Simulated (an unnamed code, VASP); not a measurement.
## Te: VASP beside the unnamed code

Aim: how closely do two programs agree when they are given the same cell, functional and k mesh? The cell comes out of the VASP series on this material, whose earlier steps may have relaxed, scaled or displaced it; both programs get it as it stands.

Program: the unnamed code. Level of theory: plane waves, with VASP 6.6.1 beside it; relaxation of cell and atoms at LDA. Results are calculated unless marked as measured.

## 1. Starting point

Symmetry: P3_121, No. 152, trigonal system. The conventional cell has a = 4.274 Å, b = 4.274 Å, c = 5.957 Å, α = 90.00°, β = 90.00°, γ = 120.00°. Nearest to Te lie 2 Te at 2.90 Å.

## 2. VASP: relaxation of cell and atoms, LDA

The relaxed volume is the usual yardstick between codes: its relative difference is about their pressure difference at one cell divided by the bulk modulus.

Lines of VASP's logs that name or quote its potential files are left out.

The input, INCAR:

```
SYSTEM = Te
PREC = Accurate
ENCUT = 450
EDIFF = 1E-06
NELM = 100
ISMEAR = 0
SIGMA = 0.03
LREAL = .FALSE.
ALGO = Normal
GGA = CA
NBANDS = 15
LORBIT = 11
LWAVE = .FALSE.
LCHARG = .FALSE.
KPAR = 4
IBRION = 2
NSW = 50
ISIF = 3
EDIFFG = -0.006
```

The input, POSCAR:

```
Te
1.0
    4.2740960732      0.0000000000      0.0000000000
   -2.1370480366      3.7014757776      0.0000000000
    0.0000000000      0.0000000000      5.9567488424
Te
3
Direct
    0.7152234789      0.7152234789      0.0000000000
    1.0000000000      0.2847765211      0.6666666667
    0.2847765211      0.0000000000      0.3333333333
```

The input, KPOINTS:

```
Automatic mesh
0
Gamma
6 6 4
0 0 0
```

Potentials, in the order of the species: Te (LDA family, release 64).

Run with:

```console
$ mpirun -np 4 vasp_std
```

Numbers of over 12 decimals in the logs are rounded to 6 here.

The program printed:

```text
[banner, memory and clock lines left out]
running    4 mpi-ranks, on    1 nodes
 distrk:  each k-point on    1 cores,    4 groups
 distr:  one band on    1 cores,    1 groups

 POSCAR found type information on POSCAR Te
 POSCAR found :  1 types and       3 ions
 LDA part: xc-table for (Slater(with rela. corr.)+CA(PZ))
 , standard interpolation
 POSCAR, INCAR and KPOINTS ok, starting setup
 FFT: planning ... GRIDC
 FFT: planning ... GRID_SOFT
 FFT: planning ... GRID
 WAVECAR not read
 entering main loop
       N       E                     dE             d eps       ncg     rms          rms(c)
DAV:   1     0.658393466874E+02    0.65839E+02   -0.60897E+03   720   0.861E+02
DAV:   2    -0.717775592575E+01   -0.73017E+02   -0.70023E+02   976   0.134E+02
DAV:   3    -0.113622223610E+02   -0.41845E+01   -0.41442E+01   867   0.370E+01
DAV:   4    -0.114338482879E+02   -0.71626E-01   -0.71617E-01  1051   0.576E+00
DAV:   5    -0.114345810876E+02   -0.73280E-03   -0.73280E-03   937   0.496E-01    0.134E+01
DAV:   6    -0.114091972634E+02    0.25384E-01   -0.15163E-02   874   0.667E-01    0.837E+00
DAV:   7    -0.114000846893E+02    0.91126E-02   -0.25240E-02   846   0.896E-01    0.299E-01
DAV:   8    -0.113995862392E+02    0.49845E-03   -0.34383E-03   776   0.346E-01    0.142E-01
DAV:   9    -0.113995903970E+02   -0.41578E-05   -0.14584E-04  1016   0.762E-02    0.882E-02
DAV:  10    -0.113995881793E+02    0.22177E-05   -0.86602E-06   853   0.182E-02    0.153E-02
DAV:  11    -0.113995871059E+02    0.10734E-05   -0.32072E-06   853   0.110E-02    0.270E-03
DAV:  12    -0.113995871256E+02   -0.19682E-07   -0.37491E-07   458   0.391E-03
   1 F= -.11399587E+02 E0= -.11399345E+02  d E =-.113996E+02
 curvature:   0.00 expect dE= 0.000E+00 dE for cont linesearch  0.000E+00
 trial: gam= 0.00000 g(F)=  0.231E-05 g(S)=  0.380E-05 ort = 0.000E+00 (trialstep = 0.100E+01)
 search vector abs. value=  0.611E-05
 reached required accuracy - stopping structural energy minimisation
```

Hardware: 4 MPI ranks of AMD EPYC 7R43 (Zen 3), shared host.

OUTCAR, selected parts (step 2):

```text
ion  position               nearest neighbor table
   1  0.715  0.715  0.000-   2 2.90   3 2.90   3 3.32   2 3.32   2 3.32   3 3.32
   2  0.000  0.285  0.667-   1 2.90   3 2.90   1 3.32   1 3.32   3 3.32   3 3.32
   3  0.285  0.000  0.333-   1 2.90   2 2.90   1 3.32   1 3.32   2 3.32   2 3.32

  LATTYP: Found a hexagonal cell.
 ALAT       =     4.2740960732
 C/A-ratio  =     1.3936862299

 Subroutine GETGRP returns: Found  6 space group operations
 (whereof  2 operations were pure point group operations)

The static configuration has the point symmetry C_2 .
 The point group associated with its full space group is D_3 .

 Found     24 irreducible k-points:

   k-points           NKPTS =     24   k-points in BZ     NKDIM =     24   number of bands    NBANDS=     15

   dimension x,y,z NGX =    30 NGY =   30 NGZ =   42
   dimension x,y,z NGXF=    60 NGYF=   60 NGZF=   84

   ENCUT  =  450.0 eV  33.07 Ry    5.75 a.u.   7.39  7.39 10.30*2*pi/ulx,y,z

   NELECT =      18.0000    total number of electrons

 k-points in reciprocal lattice and weights: Automatic mesh
   0.00000000  0.00000000  0.00000000       0.007
   0.16666667 -0.00000000  0.00000000       0.042
   0.33333333 -0.00000000  0.00000000       0.042
   0.50000000  0.00000000  0.00000000       0.021
   0.16666667  0.16666667  0.00000000       0.042
   0.33333333  0.16666667  0.00000000       0.083
   0.33333333  0.33333333  0.00000000       0.014
   0.00000000  0.00000000  0.25000000       0.014
   0.16666667 -0.00000000  0.25000000       0.042
[...]
0.33333333  0.16666667  0.50000000       0.083
   0.33333333  0.33333333  0.50000000       0.014

 average (electrostatic) potential at core
       1 -88.9794       2 -88.9794       3 -88.9794

 E-fermi :   6.8210

 k-point     1 :       0.0000    0.0000    0.0000
  band No.  band energies     occupation
    ...
      5       4.2264      2.00000
      6       4.2264      2.00000
      7       5.0381      2.00000
      8       5.0381      2.00000
      9       5.6825      2.00000
     10       7.8170      0.00000
     11       7.8170      0.00000
     12       8.5398      0.00000
     13      11.5818      0.00000
     14      11.5818      0.00000
    ...

 k-point     2 :       0.1667   -0.0000    0.0000
  band No.  band energies     occupation
    ...
      5       3.2257      2.00000
      6       3.6233      2.00000
      7       5.7225      2.00000
      8       5.8555      2.00000
      9       6.1732      2.00000
     10       7.5073      0.00000
     11       7.5863      0.00000
     12       8.1712      0.00000
     13      10.7919      0.00000
     14      11.6782      0.00000
    ...

 k-point     3 :       0.3333   -0.0000    0.0000
  band No.  band energies     occupation
    ...
      5       2.2553      2.00000
      6       2.9773      2.00000
      7       4.1227      2.00000
      8       6.0565      2.00000
      9       6.0793      2.00000
     10       7.3662      0.00000
     11       7.5864      0.00000
     12       9.5747      0.00000
     13       9.6722      0.00000
     14      12.9303      0.00000
    ...

  Total        0.0106084      0.0106084     -0.0033053      0.0000000      0.0000000      0.0000000
  in kB        0.1803572      0.1803572     -0.0561951      0.0000000      0.0000000      0.0000000
  external PRESSURE =       0.1015064 kB  Pullay stress =       0.0000000 kB

  energy-cutoff  :      450.00
  volume of cell :       94.24
      direct lattice vectors                 reciprocal lattice vectors
     4.274096073  0.000000000  0.000000000     0.233967600  0.135081257  0.000000000
    -2.137048037  3.701475778  0.000000000     0.000000000  0.270162514  0.000000000
     0.000000000  0.000000000  5.956748842     0.000000000  0.000000000  0.167876811

 POSITION                                       TOTAL-FORCE (eV/Angst)
 -----------------------------------------------------------------------------------
      1.52847      2.64738      0.00000        -0.001999     -0.003462     -0.000000
     -0.60858      1.05409      3.97117        -0.001999      0.003462      0.000000
      1.21716      0.00000      1.98558         0.003998      0.000000      0.000000
 -----------------------------------------------------------------------------------
    total drift:                                0.000000     -0.000000      0.000000

  FREE ENERGIE OF THE ION-ELECTRON SYSTEM (eV)
  ---------------------------------------------------
  free  energy   TOTEN  =       -11.3995871256 eV

  energy  without entropy=      -11.3991023531  energy(sigma->0) =      -11.39934474

 reached required accuracy - stopping structural energy minimisation

 total charge
# of ion       s       p       d       tot
------------------------------------------
    1        1.445   1.818   0.051   3.314
    2        1.445   1.818   0.051   3.314
    3        1.445   1.818   0.051   3.314
--------------------------------------------------
tot          4.335   5.453   0.153   9.941

[... 3 further parts left out ...]
```

CONTCAR:

```
Te
   1.00000000000000
     4.2740960732000000    0.0000000000000000    0.0000000000000000
    -2.1370480366000000    3.7014757775999998    0.0000000000000000
     0.0000000000000000    0.0000000000000000    5.9567488423999997
  Te
     3
Direct
     0.7152234789000005    0.7152234789000005    0.0000000000000000
     0.0000000000000000    0.2847765210999995    0.6666666667000030
     0.2847765210999995    0.0000000000000000    0.3333333332999970
```

The run keeps the 6 symmetry operations of its start, so it cannot find a distortion of lower symmetry.

## 3. The unnamed code: relaxation of cell and atoms, LDA

The unnamed code runs on its default PAW (the set named soft_2) files.

The same cell, functional (in two slightly different forms), mesh and smearing now go to the unnamed code, which takes its cutoff from its data sets.

The input, input.yaml:

```yaml
crystal:
  lattice:
    - [4.2740960732, 0.0, 0.0]
    - [-2.1370480366, 3.7014757776, 0.0]
    - [0.0, 0.0, 5.9567488424]
  atoms:
    - { symbol: Te, position: [0.7152234789, 0.7152234789, 0.0] }
    - { symbol: Te, position: [1.0, 0.2847765211, 0.6666666667] }
    - { symbol: Te, position: [0.2847765211, 0.0, 0.3333333333] }
hamiltonian:
  xc: lda
  pseudopotentials: { kind: paw }
kpoints:
  mp_grid: { grid: [6, 6, 4] }
scf:
  occupations: { method: gaussian, width: 0.03 }
relax:
  f_tol: 0.01
  max_steps: 60
  cell: { stress_tol: 0.05 }
output:
  forces: true
  stress: true
  write_density: true
  write_potential: true
  elf: true
  volumetric_format: npy
```

Run with:

```console
$ dft run input.yaml --threads 4 --pin off --max-ram 9216MiB --backend cpu --events-out ev --progress --plain --runs-dir out
```

The program printed:

```text
Engine: dft, aarch64-unknown-linux-gnu
Pseudopotentials: kind: paw
Pseudopotential: Te, paw, valence charge 16, recommended cutoff 420 eV (normal), Te.paw
Functional definition: SPW92
  exchange = slater_x
  correlation = pw_c
Crystal: 3 atoms, lattice volume = 94.239 Å³
Basis set: ecut = 420 eV, 1837 PW (Γ)
Bands: 29, of which v1, the nominal top of the filled ones, is band 24 counted from 1 (23 counted from 0)
Symmetry: 6 space group operations
Space group: P3121 (ITA 152), of the structure as read, at distance tolerance 4.6e-5 Å
k-points: 24 of 144 (time reversal used)
Non-local potential: Te, projectors of the file, l = 0: 2, l = 1: 2, l = 2: 2, l = 3: 2
PAW form: soft (Blöchl's): semilocal exchange-correlation on the pseudo side does not see the compensation charge
PAW frozen core: Te, regenerated for the run's functional, and the local potential with it (the file was generated under x = pbe(κ = 0.804, μ = 0.219515), c = pbe(β = 0.066725))
PAW one-centre angular grid: Te, 590 points (default); XC on 64 Gauss nodes
Initial density: superposition of atomic densities (neutral atoms: chi_scale 0, normalization atom), corrected by the library's trained network
Initial wavefunctions: pseudopotential atomic-orbital guess
Functional: x = slater, c = lda
SCF iter   1: F=—  HF=-20481.588393 eV  |F-HF|=—  |Δ(HF+E_count)|=         —  Δρ=4.60e-3  dr2=8.10e-3  ethr=1.77e-3  ⟨swp⟩=7.4  Hψ=3204  notcnv=0
preconditioner: auto → LDOS  [insulator: Δε(μ)=0.258 eV  Ē_g=8.792 eV  σ=0.030 eV  W_gap=0.52  n_scr=22 (ndim 8)  ℏωp=16.2 eV  f_vac=0.012  D(μ)=1.18/eV (n_scr^D=2)  ε∞_Penn≈4.4  β→1.0]
SCF iter   2: F=—  HF=-20481.581640 eV  |F-HF|=—  |Δ(HF+E_count)|=   6.75e-3  Δρ=6.59e-4  dr2=3.01e-4  ethr=1.69e-5  ⟨swp⟩=2.0  Hψ=1546  notcnv=0  defer=16
preconditioner: auto → Resta (q_TF=auto, 2.438 Å⁻¹)  ε∞=4.4  [insulator: Δε(μ)=0.256 eV  Ē_g=8.784 eV  σ=0.030 eV  W_gap=0.52  n_scr=22 (ndim 8)  ℏωp=16.2 eV  f_vac=0.009  D(μ)=1.14/eV (n_scr^D=2)  ε∞_Penn≈4.4  β→0.5]
SCF iter   3: F=—  HF=-20481.581403 eV  |F-HF|=—  |Δ(HF+E_count)|=   2.37e-4  Δρ=1.90e-4  dr2=2.85e-5  ethr=6.27e-7  ⟨swp⟩=2.0  Hψ=1250  notcnv=0  defer=16
SCF iter   4: F=—  HF=-20481.581395 eV  |F-HF|=—  |Δ(HF+E_count)|=   7.93e-6  Δρ=4.50e-5  dr2=2.10e-6  ethr=5.94e-8  ⟨swp⟩=3.0  Hψ=1255  notcnv=0  defer=16
iter 5 did not close the SCF: its close was put off for the readings that it lacked (scf_convergence_deferred on its scf_iter line)
SCF iter   5: F=-20481.581395 eV  HF=-20481.581395 eV  |F-HF|=7.77e-9  |Δ(HF+E_count)|=   3.35e-7  Δρ=7.22e-6  dr2=5.70e-8  ethr=4.37e-9  ⟨swp⟩=3.0  Hψ=1250  notcnv=0  defer=16
SCF iter   6: F=-20481.581395 eV  HF=-20481.581395 eV  |F-HF|=8.69e-10  |Δ(HF+E_count)|=   1.59e-9  Δρ=2.03e-6  dr2=3.93e-9  ethr=1.19e-10  ⟨swp⟩=6.9  Hψ=4268  notcnv=0
SCF 1 converged in 6 iterations: F = -20481.581395 eV  dr2 = 3.93e-9
  greatest PAW one-centre occupation: 0.999 electrons in one spin orbital (limit 2), on the Te atom at site 2 (counted from 0), in its partial waves of l = 2
relax step   1: F+E_penalty+E_count = -20481.58139469 eV  Δ(F+E_penalty+E_count) = +0.000e0 eV  max|allowed force component| = 1.853e-2 eV/Å  Δτ_max = 0.0000 Å  P = -0.112 GPa  Ω = 94.239 Å³  (6 SCF iters, dr2 threshold 1.00e-7 eV, accepted)
[...]
relax step   2: F+E_penalty+E_count = -20481.58154664 eV  Δ(F+E_penalty+E_count) = -1.520e-4 eV  max|allowed force component| = 5.548e-3 eV/Å  Δτ_max = 0.0026 Å  P = +0.129 GPa  Ω = 93.983 Å³  energy of the carried Pulay correction = +6.543e-5 eV  (6 SCF iters, dr2 threshold 1.02e-7 eV, accepted)
[...]
relax step   3: F+E_penalty+E_count = -20481.58158281 eV  Δ(F+E_penalty+E_count) = -3.617e-5 eV  max|allowed force component| = 2.723e-3 eV/Å  Δτ_max = 0.0004 Å  P = +0.020 GPa  Ω = 94.149 Å³  energy of the carried Pulay correction = +2.278e-5 eV  (6 SCF iters, accepted)
[...]
relax step   4: F+E_penalty+E_count = -20481.58157208 eV  Δ(F+E_penalty+E_count) = +1.073e-5 eV  max|allowed force component| = 2.720e-3 eV/Å  Δτ_max = 0.0000 Å  P = +0.020 GPa  Ω = 94.149 Å³  stress off target by 2.43e-2 GPa  SCF on the basis re-selected at this cell (its energy is not comparable with the rows above)  (8 SCF iters)
basis re-selected at this cell: Δ(F+E_penalty+E_count) = +1.073e-5 eV, ΔP = +0.000 GPa vs the last step (what re-selecting the basis moved, of the pressure what is left beyond the Pulay correction that the steps carried, after the strain that the cell walked since its last selection, with what the two solves' SCF thresholds leave and, on support functions, any second-order correction that the steps lacked; it is no m [...]
SCF converged after 8 iterations
Free energy (F): -20481.581572 eV
Harris-Foulkes:  -20481.581572 eV  (|F-HF|=3.64e-12)
Internal energy: -20481.581020 eV  (E = F + TS)
E sigma→0 (E₀):  -20481.581296 eV
Entropy (-TS):   -0.000552 eV (-0.184 meV/atom)
Fermi energy:    9.704487 eV
--- Per-component energies (eV) ---
  E_band       = -758.572469
  E_kinetic    = 545.693341
  E_local      = -3588.200179  (includes V_loc(G=0)·N_el)
  E_nonlocal   = -914.796761
  E_hartree    = 2329.878382
  E_xc         = -372.260206
  E_vxc        = -315.353320  (∫ρ·V_xc dr)
  E_paw        = -13528.853702  (= ΣΔE_a)
  E_vpaw       = -1145.671735  (= ΣTr[D̂ρ^β])
  E_aug_tail   = -0.000579  (compensation charges beyond the density's cutoff)
  E_ewald      = -4955.077299
  E_core_change = 2.035984  (= ΣΔE_core)
  E_smearing   = -0.000552  (= −TS)
  E_closure    = 0.000000  (closes the sum)
  Σ components = -20481.581572   (vs F -20481.581572, Δ=0.00e0)
--- Forces (eV/Å), atoms counted from 1 ---
  atom   1  Te     0.00136005     0.00235568    -0.00000000
  atom   2  Te     0.00136005    -0.00235568    -0.00000000
  atom   3  Te    -0.00272010    -0.00000000     0.00000000
  max |Σ_I F_I| component: 2.60e-18 eV/Å
--- Stress (GPa, compression-positive) ---
        0.024332       0.000000      -0.000000
        0.000000       0.024332       0.000000
       -0.000000       0.000000       0.011729
  P = ⅓ Tr σ = 0.0201 GPa (0.201 kbar)
--- Band table (eV; the first three rows and the last of 24) ---
  k-point 0: bands = [... 20 lower, 7.0884, 7.9187, 7.9187, 8.5689, 10.7078, 10.7078, 11.4196, 14.5421, ... 1 higher]
  k-point 1: bands = [... 20 lower, 7.2011, 8.1596, 8.4241, 8.6740, 10.2748, 10.3324, 10.8377, 13.7007, ... 1 higher]
  k-point 2: bands = [... 20 lower, 7.0321, 8.4338, 8.8675, 8.8675, 9.9557, 10.0343, 10.0343, 13.3556, ... 1 higher]
  k-point 23: bands = [... 20 lower, 4.1782, 8.7935, 9.6741, 9.7025, 9.7025, 10.6123, 10.6123, 15.7769, ... 1 higher]
--- Relaxed structure (3 steps of the walk, 3 accepted, 1 SCFs on fresh bases) ---
  F+E_penalty+E_count = -20481.58157208 eV   max|allowed force component| = 2.720e-3 eV/Å   (the final SCF, on the basis selected at the relaxed cell)
  cell:  # Å, volume = 94.1493 Å³
    - [4.276093, 0.0, 0]
    - [-2.138047, 3.703205, 0]
    - [0, 0, 5.945551]
  atoms:
    - { symbol: Te, position: [0.715745, 0.715745, 0] }
    - { symbol: Te, position: [1.000000, 0.284255, 0.666667] }
    - { symbol: Te, position: [0.284255, 0, 0.333333] }
```

Elapsed: 6.8 s, on 4 threads of Arm Neoverse V1, shared host; peak memory 0.38 GiB.

## 4. Comparison

Known differences besides the PAW data sets themselves: the two LDA forms differ slightly; both relaxations stop at a tolerance, which leaves soft axes loose, and VASP keeps its plane-wave basis; the data sets hold 48 valence electrons in the unnamed code (default PAW (the set named soft_2) files) and 18 in VASP; the cutoff is 420 eV in the unnamed code and 450 eV in VASP; the unnamed code makes its cores anew for this functional, VASP keeps those of its LDA data sets; the unnamed code adds a Pulay correction to the stress that steers its cell, VASP none. Total energies have different zeros and are not compared.

Compared:

```
                                         quantity  unnamed  VASP  difference
                                      volume (Å³)   94.15  94.24     -0.09 %
edge a after relaxation, in the typed setting (Å)   4.276  4.274     +0.05 %
edge c after relaxation, in the typed setting (Å)   5.946  5.957     -0.19 %
```

The walks stopped with 0.02 GPa left in the unnamed code and 0.01 GPa in VASP; each walk ends within a tolerance, so the volume difference is uncertain by about these residues over the bulk modulus, most in soft cells.

## 5. Results

| Property | Result |
| --- | --- |
| difference in edge c after relaxation, in the typed setting (relaxation of cell and atoms, LDA) | -0.19 % |

In words: The difference in edge c after relaxation, in the typed setting is -0.19 % (relaxation of cell and atoms, LDA), within the 1.2 % picked in this series as the mark of a large difference, as far as the stopping tolerances let one tell. Differences of this kind measure data sets and numerical settings, not the functional's error against experiment.

[Lines on the potential files, build, host, timing and source positions are cut from VASP's logs without a mark.]

[Logs are printed without paths, hosts, clocks, repeated set-up lines and the standing remarks that a program may print on its own settings, such as how far it seeks lower states.]

[Hosts, paths, dates, database ids (printed as entryN), source tags and the programs' standing remarks are cut or masked in the printed files.]
